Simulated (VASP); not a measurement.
# TbBe with revPBE + D3: from relaxation to properties, part 3 of 8

Wanted: the relaxed cell of TbBe and its properties. The cell is invented: it takes the structure of COD entry 1539648, TbZn (space group 221 there), with some of its atoms replaced by other elements, volume scaled by an estimate. It may not be a known or stable phase. The atoms of the start are displaced at random from the sites of a Pm-3m cell.

VASP 6.6.1, plane waves and PAW; the level of theory is named at each step.

Still holding for the runs below: The cell holds one magnetic atom, so no antiferromagnetic order fits into it. The k-mesh is coarse for a metal. Without U or exact exchange the f electrons of Tb come out too delocalised, which can shrink the cell and pin f bands at the Fermi level.

So far, moment of the cell, from the last line of the log (μB): step 3 (relaxing cell and atoms (revPBE + D3)) 6.27.

## 4. Second relaxation

Level of this step: revPBE with D3, spin-polarised from a ferromagnetic start (one magnetic atom a cell); plane waves and PAW (Tb, Be); invented cell (VASP).

The basis stayed that of the start cell while the cell moved. A rerun from the cell reached resets it; the error of the finite cutoff stays.

INCAR

```
SYSTEM = TbBe
PREC = Accurate
ENCUT = 450
EDIFF = 1E-06
NELM = 100
ISMEAR = -1
SIGMA = 0.05
LREAL = .FALSE.
ALGO = Normal
GGA = RE
IVDW = 11
NBANDS = 17
ISPIN = 2
MAGMOM = 6 0
LMAXMIX = 6
LORBIT = 11
LWAVE = .FALSE.
LCHARG = .FALSE.
IBRION = 2
NSW = 60
ISIF = 3
EDIFFG = -0.01
```

POSCAR

```
TbBe
1.0
    3.3427748500     -0.0002932354     -0.0004013818
   -0.0002956854      3.3432498920      0.0006865352
   -0.0004033128      0.0006877879      3.3436002151
Tb Be
1 1
Direct
    0.0049559400      0.0015253615      0.9940168328
    0.5049340600      0.5014506385      0.4939261672
```

KPOINTS

```
Automatic mesh
0
Gamma
7 7 7
0 0 0
```

The projector-augmented-wave data sets are Tb and Be (PBE family, release 64).

Launch:

```
$ mpirun -np 1 vasp_std
```

The log of the run:

```text
[... set-up lines as in an earlier step ...]
 entering main loop
       N       E                     dE             d eps       ncg     rms          rms(c)
DAV:   1     0.998452451574E+02    0.99845E+02   -0.71843E+03 14224   0.504E+03
DAV:   2     0.139158415743E+01   -0.98454E+02   -0.89310E+02 14795   0.310E+02
DAV:   3    -0.115180957077E+02   -0.12910E+02   -0.12472E+02 16879   0.106E+02
DAV:   4    -0.130577522843E+02   -0.15397E+01   -0.15293E+01 22966   0.279E+01
DAV:   5    -0.131589141802E+02   -0.10116E+00   -0.10098E+00 19903   0.799E+00    0.515E+01
DAV:   6    -0.403274513395E+02   -0.27169E+02   -0.92893E+01 13276   0.395E+02    0.423E+02
DAV:   7    -0.287598289439E+02    0.11568E+02   -0.52496E+00 18772   0.327E+01    0.376E+02
DAV:   8    -0.231808785941E+02    0.55790E+01   -0.16534E+00 23317   0.143E+01    0.246E+02
DAV:   9    -0.155476341385E+02    0.76332E+01   -0.14409E+02 16195   0.108E+02    0.105E+02
DAV:  10    -0.156821828854E+02   -0.13455E+00   -0.49952E+00 21922   0.157E+01    0.633E+01
DAV:  11    -0.149895495289E+02    0.69263E+00   -0.38210E-01 22612   0.148E+01    0.784E+01
DAV:  12    -0.146507435520E+02    0.33881E+00   -0.16778E-01 22537   0.101E+01    0.890E+01
DAV:  13    -0.140304217589E+02    0.62032E+00   -0.19516E-01 18259   0.187E+01    0.102E+02
DAV:  14    -0.135324364046E+02    0.49799E+00   -0.15438E-01 19892   0.133E+01    0.981E+01
DAV:  15    -0.132584065125E+02    0.27403E+00   -0.81254E-02 21819   0.839E+00    0.965E+01
DAV:  16    -0.130976087119E+02    0.16080E+00   -0.35842E-02 22378   0.536E+00    0.942E+01
DAV:  17    -0.129016561721E+02    0.19595E+00   -0.31900E-02 17252   0.729E+00    0.892E+01
DAV:  18    -0.127501424409E+02    0.15151E+00   -0.35054E-02 22170   0.659E+00    0.711E+01
DAV:  19    -0.125538732754E+02    0.19627E+00   -0.64826E-01 14714   0.290E+01    0.345E+01
DAV:  20    -0.125634408137E+02   -0.95675E-02   -0.10169E-01 20333   0.256E+00    0.299E+01
DAV:  21    -0.125492355204E+02    0.14205E-01   -0.65207E-03 19299   0.242E+00    0.288E+01
DAV:  22    -0.125406210608E+02    0.86145E-02   -0.67257E-03 19358   0.266E+00    0.250E+01
DAV:  23    -0.125364721720E+02    0.41489E-02   -0.70108E-03 21443   0.279E+00    0.182E+01
DAV:  24    -0.125388211470E+02   -0.23490E-02   -0.33239E-03 18361   0.173E+00    0.155E+01
DAV:  25    -0.125392049132E+02   -0.38377E-03   -0.66877E-04 22699   0.543E-01    0.100E+01
DAV:  26    -0.125412406571E+02   -0.20357E-02   -0.47439E-04 18099   0.777E-01    0.680E+00
DAV:  27    -0.125368200788E+02    0.44206E-02   -0.22061E-03 13822   0.192E+00    0.409E+00
DAV:  28    -0.125368034944E+02    0.16584E-04   -0.14188E-03 20621   0.115E+00    0.266E+00
DAV:  29    -0.125371210603E+02   -0.31757E-03   -0.25296E-04 21310   0.298E-01    0.213E+00
DAV:  30    -0.125373752662E+02   -0.25421E-03   -0.82787E-05 21081   0.300E-01    0.152E+00
DAV:  31    -0.125372203268E+02    0.15494E-03   -0.32533E-04 13542   0.665E-01    0.122E+00
DAV:  32    -0.125373432807E+02   -0.12295E-03   -0.12062E-04 21236   0.363E-01    0.559E-01
DAV:  33    -0.125372829613E+02    0.60319E-04   -0.67796E-05 19223   0.229E-01    0.445E-01
DAV:  34    -0.125373276981E+02   -0.44737E-04   -0.20367E-05 19009   0.993E-02    0.625E-01
DAV:  35    -0.125372162189E+02    0.11148E-03   -0.13424E-04 12616   0.425E-01    0.568E-01
DAV:  36    -0.125372317008E+02   -0.15482E-04   -0.19164E-05 20756   0.108E-01    0.700E-01
DAV:  37    -0.125372281047E+02    0.35961E-05   -0.11025E-06  8968   0.454E-02    0.651E-01
DAV:  38    -0.125372209098E+02    0.71949E-05   -0.12524E-05 16437   0.115E-01    0.462E-01
DAV:  39    -0.125372225832E+02   -0.16734E-05   -0.12350E-06  7272   0.702E-02    0.358E-01
DAV:  40    -0.125372268913E+02   -0.43080E-05   -0.38227E-06  9654   0.631E-02    0.199E-01
DAV:  41    -0.125372268183E+02    0.72938E-07   -0.51967E-06 13926   0.921E-02
   1 F= -.13526678E+02 E0= -.13494014E+02  d E =-.135267E+02  mag=     6.2715
 curvature:   0.00 expect dE= 0.000E+00 dE for cont linesearch  0.000E+00
 trial: gam= 0.00000 g(F)=  0.273E-06 g(S)=  0.562E-03 ort = 0.000E+00 (trialstep = 0.100E+01)
 search vector abs. value=  0.563E-03
 bond charge predicted
       N       E                     dE             d eps       ncg     rms          rms(c)
DAV:   1    -0.126515541035E+02   -0.11433E+00   -0.21892E-01 18132   0.128E+01    0.126E+01
DAV:   2    -0.164841129993E+02   -0.38326E+01   -0.13024E+01 12449   0.941E+01    0.827E+01
DAV:   3    -0.124836481205E+02    0.40005E+01   -0.92819E+00 12472   0.486E+01    0.203E+01
DAV:   4    -0.125239949510E+02   -0.40347E-01   -0.21267E-01 21216   0.346E+00    0.186E+00
DAV:   5    -0.125300468976E+02   -0.60519E-02   -0.55572E-03 20964   0.938E-01    0.917E-01
DAV:   6    -0.125306145078E+02   -0.56761E-03   -0.11930E-03 22192   0.860E-01    0.415E-01
DAV:   7    -0.125308877791E+02   -0.27327E-03   -0.92416E-04 21716   0.886E-01    0.628E-01
DAV:   8    -0.125311048295E+02   -0.21705E-03   -0.24311E-04 21837   0.331E-01    0.868E-01
DAV:   9    -0.125311407556E+02   -0.35926E-04   -0.50690E-05 22866   0.212E-01    0.927E-01
DAV:  10    -0.125312107019E+02   -0.69946E-04   -0.61531E-05 21436   0.189E-01    0.100E+00
DAV:  11    -0.125312415482E+02   -0.30846E-04   -0.40899E-05 21678   0.315E-01    0.110E+00
DAV:  12    -0.125312579105E+02   -0.16362E-04   -0.32905E-05 22037   0.172E-01    0.120E+00
DAV:  13    -0.125312614503E+02   -0.35397E-05   -0.73550E-06 15535   0.194E-01    0.126E+00
DAV:  14    -0.125312624908E+02   -0.10406E-05   -0.41242E-06  8252   0.115E-01    0.130E+00
DAV:  15    -0.125312630952E+02   -0.60433E-06   -0.21792E-06  6630   0.438E-02
   2 F= -.13526636E+02 E0= -.13493982E+02  d E =0.424335E-04  mag=     6.2736
 trial-energy change:    0.000042  1 .order    0.000587   -0.000563    0.001738
 step:   0.2446(harm=  0.2446)  dis= 0.00001  next Energy=   -13.526747 (dE=-0.688E-04)
 bond charge predicted
       N       E                     dE             d eps       ncg     rms          rms(c)
DAV:   1    -0.126042843729E+02   -0.73022E-01   -0.12224E-01 17926   0.965E+00    0.112E+01
DAV:   2    -0.140970147797E+02   -0.14927E+01   -0.46985E+00 13229   0.646E+01    0.359E+01
DAV:   3    -0.125403651167E+02    0.15566E+01   -0.17639E+00 12731   0.654E+01    0.447E+00
DAV:   4    -0.125306327888E+02    0.97323E-02   -0.13120E-01 19416   0.626E+00    0.180E+00
DAV:   5    -0.125358237310E+02   -0.51909E-02   -0.13971E-02 20978   0.803E-01    0.151E+00
DAV:   6    -0.125355428913E+02    0.28084E-03   -0.15477E-03 18457   0.110E+00    0.427E-01
DAV:   7    -0.125357677724E+02   -0.22488E-03   -0.38928E-04 21735   0.210E-01    0.350E-01
DAV:   8    -0.125357973615E+02   -0.29589E-04   -0.64904E-05 21986   0.152E-01    0.311E-01
DAV:   9    -0.125358108535E+02   -0.13492E-04   -0.37846E-05 21862   0.812E-02    0.292E-01
DAV:  10    -0.125358150018E+02   -0.41483E-05   -0.25624E-05 21393   0.218E-01    0.222E-01
DAV:  11    -0.125358203036E+02   -0.53018E-05   -0.18910E-05 20992   0.953E-02    0.197E-01
DAV:  12    -0.125358233511E+02   -0.30475E-05   -0.72681E-06 16268   0.139E-01    0.159E-01
DAV:  13    -0.125358230086E+02    0.34252E-06   -0.91156E-06 17194   0.135E-01
   3 F= -.13526720E+02 E0= -.13494082E+02  d E =-.419622E-04  mag=     6.2720
 curvature:  -0.12 expect dE=-0.194E-05 dE for cont linesearch -0.113E-05
 trial: gam=-0.09995 g(F)=  0.226E-06 g(S)=  0.156E-04 ort = 0.721E-04 (trialstep = 0.849E+00)
 search vector abs. value=  0.707E-05
 reached required accuracy - stopping structural energy minimisation
```

Wall time 4.2 min (1 MPI rank of Intel Xeon 6975P-C (Granite Rapids), shared host); peak memory 0.3 GiB.

From OUTCAR (step 4):

```text
  LATTYP: Found a triclinic cell.
 ALAT       =     7.4757608708
 B/A-ratio  =     0.9998122769
 C/A-ratio  =     1.3420466658
 COS(alpha) =     0.0000150139
 COS(beta)  =     0.5964848697
 COS(gamma) =     0.7998606940

The static configuration has the point symmetry C_1 .

 Found    172 irreducible k-points:

   ENCUT  =  450.0 eV  33.07 Ry    5.75 a.u.   5.78  5.78  5.78*2*pi/ulx,y,z

   NELECT =      21.0000    total number of electrons

 Edisp (eV)   -0.99537

 E-fermi :   3.8234

 spin component 1
 k-point     1 :       0.0000    0.0000    0.0000
  band No.  band energies     occupation
    ...
     10      -0.4830      1.00000
     11      -0.4825      1.00000
     12      -0.4808      1.00000
     13       3.1971      1.00000
     14       3.1973      1.00000
     15       8.3764      0.00000
     16       8.3780      0.00000
     17       8.3804      0.00000

 k-point     2 :       0.1429    0.0000    0.0000
  band No.  band energies     occupation
    ...
     10      -0.4944      1.00000
     11      -0.4749      1.00000
     12      -0.4729      1.00000
     13       3.2559      0.99999
     14       3.3524      0.99992
     15       7.2248      0.00000
     16       7.2275      0.00000
     17       8.1304      0.00000

 k-point     3 :       0.2857    0.0000    0.0000
  band No.  band energies     occupation
    ...
     10      -0.5199      1.00000
     11      -0.4539      1.00000
     12      -0.4517      1.00000
     13       2.7791      1.00000
     14       3.7383      0.84568
     15       5.9932      0.00000
     16       5.9969      0.00000
     17       8.6972      0.00000

 k-point     4 :       0.4286    0.0000    0.0000
  band No.  band energies     occupation
    ...
      9      -0.5388      1.00000
     10      -0.4332      1.00000
     11      -0.4308      1.00000
     12      -0.2324      1.00000
     13       1.5861      1.00000
     14       4.0997      0.00396
     15       5.2982      0.00000
     16       5.3023      0.00000
     17       9.8331      0.00000

 Edisp (eV)   -0.99090

  Total      -0.00520    -0.00817    -0.01924     0.00243    -0.00901     0.00223
  in kB      -0.22318    -0.35072    -0.82643     0.10434    -0.38697     0.09586
  external pressure =       -0.47 kB  Pullay stress =        0.00 kB

  energy-cutoff  :      450.00
  volume of cell :       37.31
      direct lattice vectors                 reciprocal lattice vectors
     3.341065029 -0.000302242 -0.000429206     0.299305765  0.000027287  0.000038612
    -0.000304710  3.341527603  0.000588555     0.000027065  0.299264336 -0.000052814
    -0.000431162  0.000589806  3.341821708     0.000038436 -0.000052702  0.299238001

 POSITION                                       TOTAL-FORCE (eV/Angst)
 -----------------------------------------------------------------------------------
      0.01612      0.00567      3.32182        -0.000992     -0.001108     -0.000361
      1.68666      1.67576      1.65070         0.000992      0.001108      0.000361
 -----------------------------------------------------------------------------------
    total drift:                               -0.001588     -0.000442      0.001620

  FREE ENERGIE OF THE ION-ELECTRON SYSTEM (eV)
  ---------------------------------------------------
  free  energy   TOTEN  =       -13.5267202220 eV

  energy  without entropy=      -13.4614441018  energy(sigma->0) =      -13.49408216

 total charge
# of ion       s       p       d       f       tot
--------------------------------------------------
    1        2.069   5.637   0.612   8.010  16.328
    2        0.469   0.479   0.000   0.000   0.948
--------------------------------------------------
tot          2.538   6.115   0.612   8.010  17.276

 magnetization (x)
# of ion       s       p       d       f       tot
--------------------------------------------------
    1        0.004  -0.044   0.154   5.800   5.914
    2       -0.013   0.018   0.000   0.000   0.005
--------------------------------------------------
tot         -0.010  -0.026   0.154   5.800   5.919

[... 4 parts as in an earlier step ...]

[... 11 further parts left out ...]
```

Little changed from the start: no atom moved by 0.005 Å and no cell edge by 0.1 %.

Numbers from this step:

```yaml
fermi_energy: 3.823 eV
pressure: -0.04668 GPa
moment_of_the_cell_from_the_last_line_of_the_log: 6.272 μB
scf_cycles_over_all_ionic_steps: 69
```

It ends with a largest force of 0.002 eV/Å and a pressure of -0.05 GPa.

(Continued in part 4 of 8.)

[Lines on the potential files, build, host, timing and source positions are cut from VASP's logs without a mark.]

[Logs are printed without paths, hosts, clocks, repeated set-up lines and the standing remarks that a program may print on its own settings, such as how far it seeks lower states.]

[Hosts, paths, dates, database ids (printed as entryN), source tags and the programs' standing remarks are cut or masked in the printed files.]

[A measured line is paired with the nearest computed mode of its activity, which favours agreement.]

[In band tables of VASP the shares of atoms and orbitals are scaled to a sum of 1 inside the atoms' spheres.]
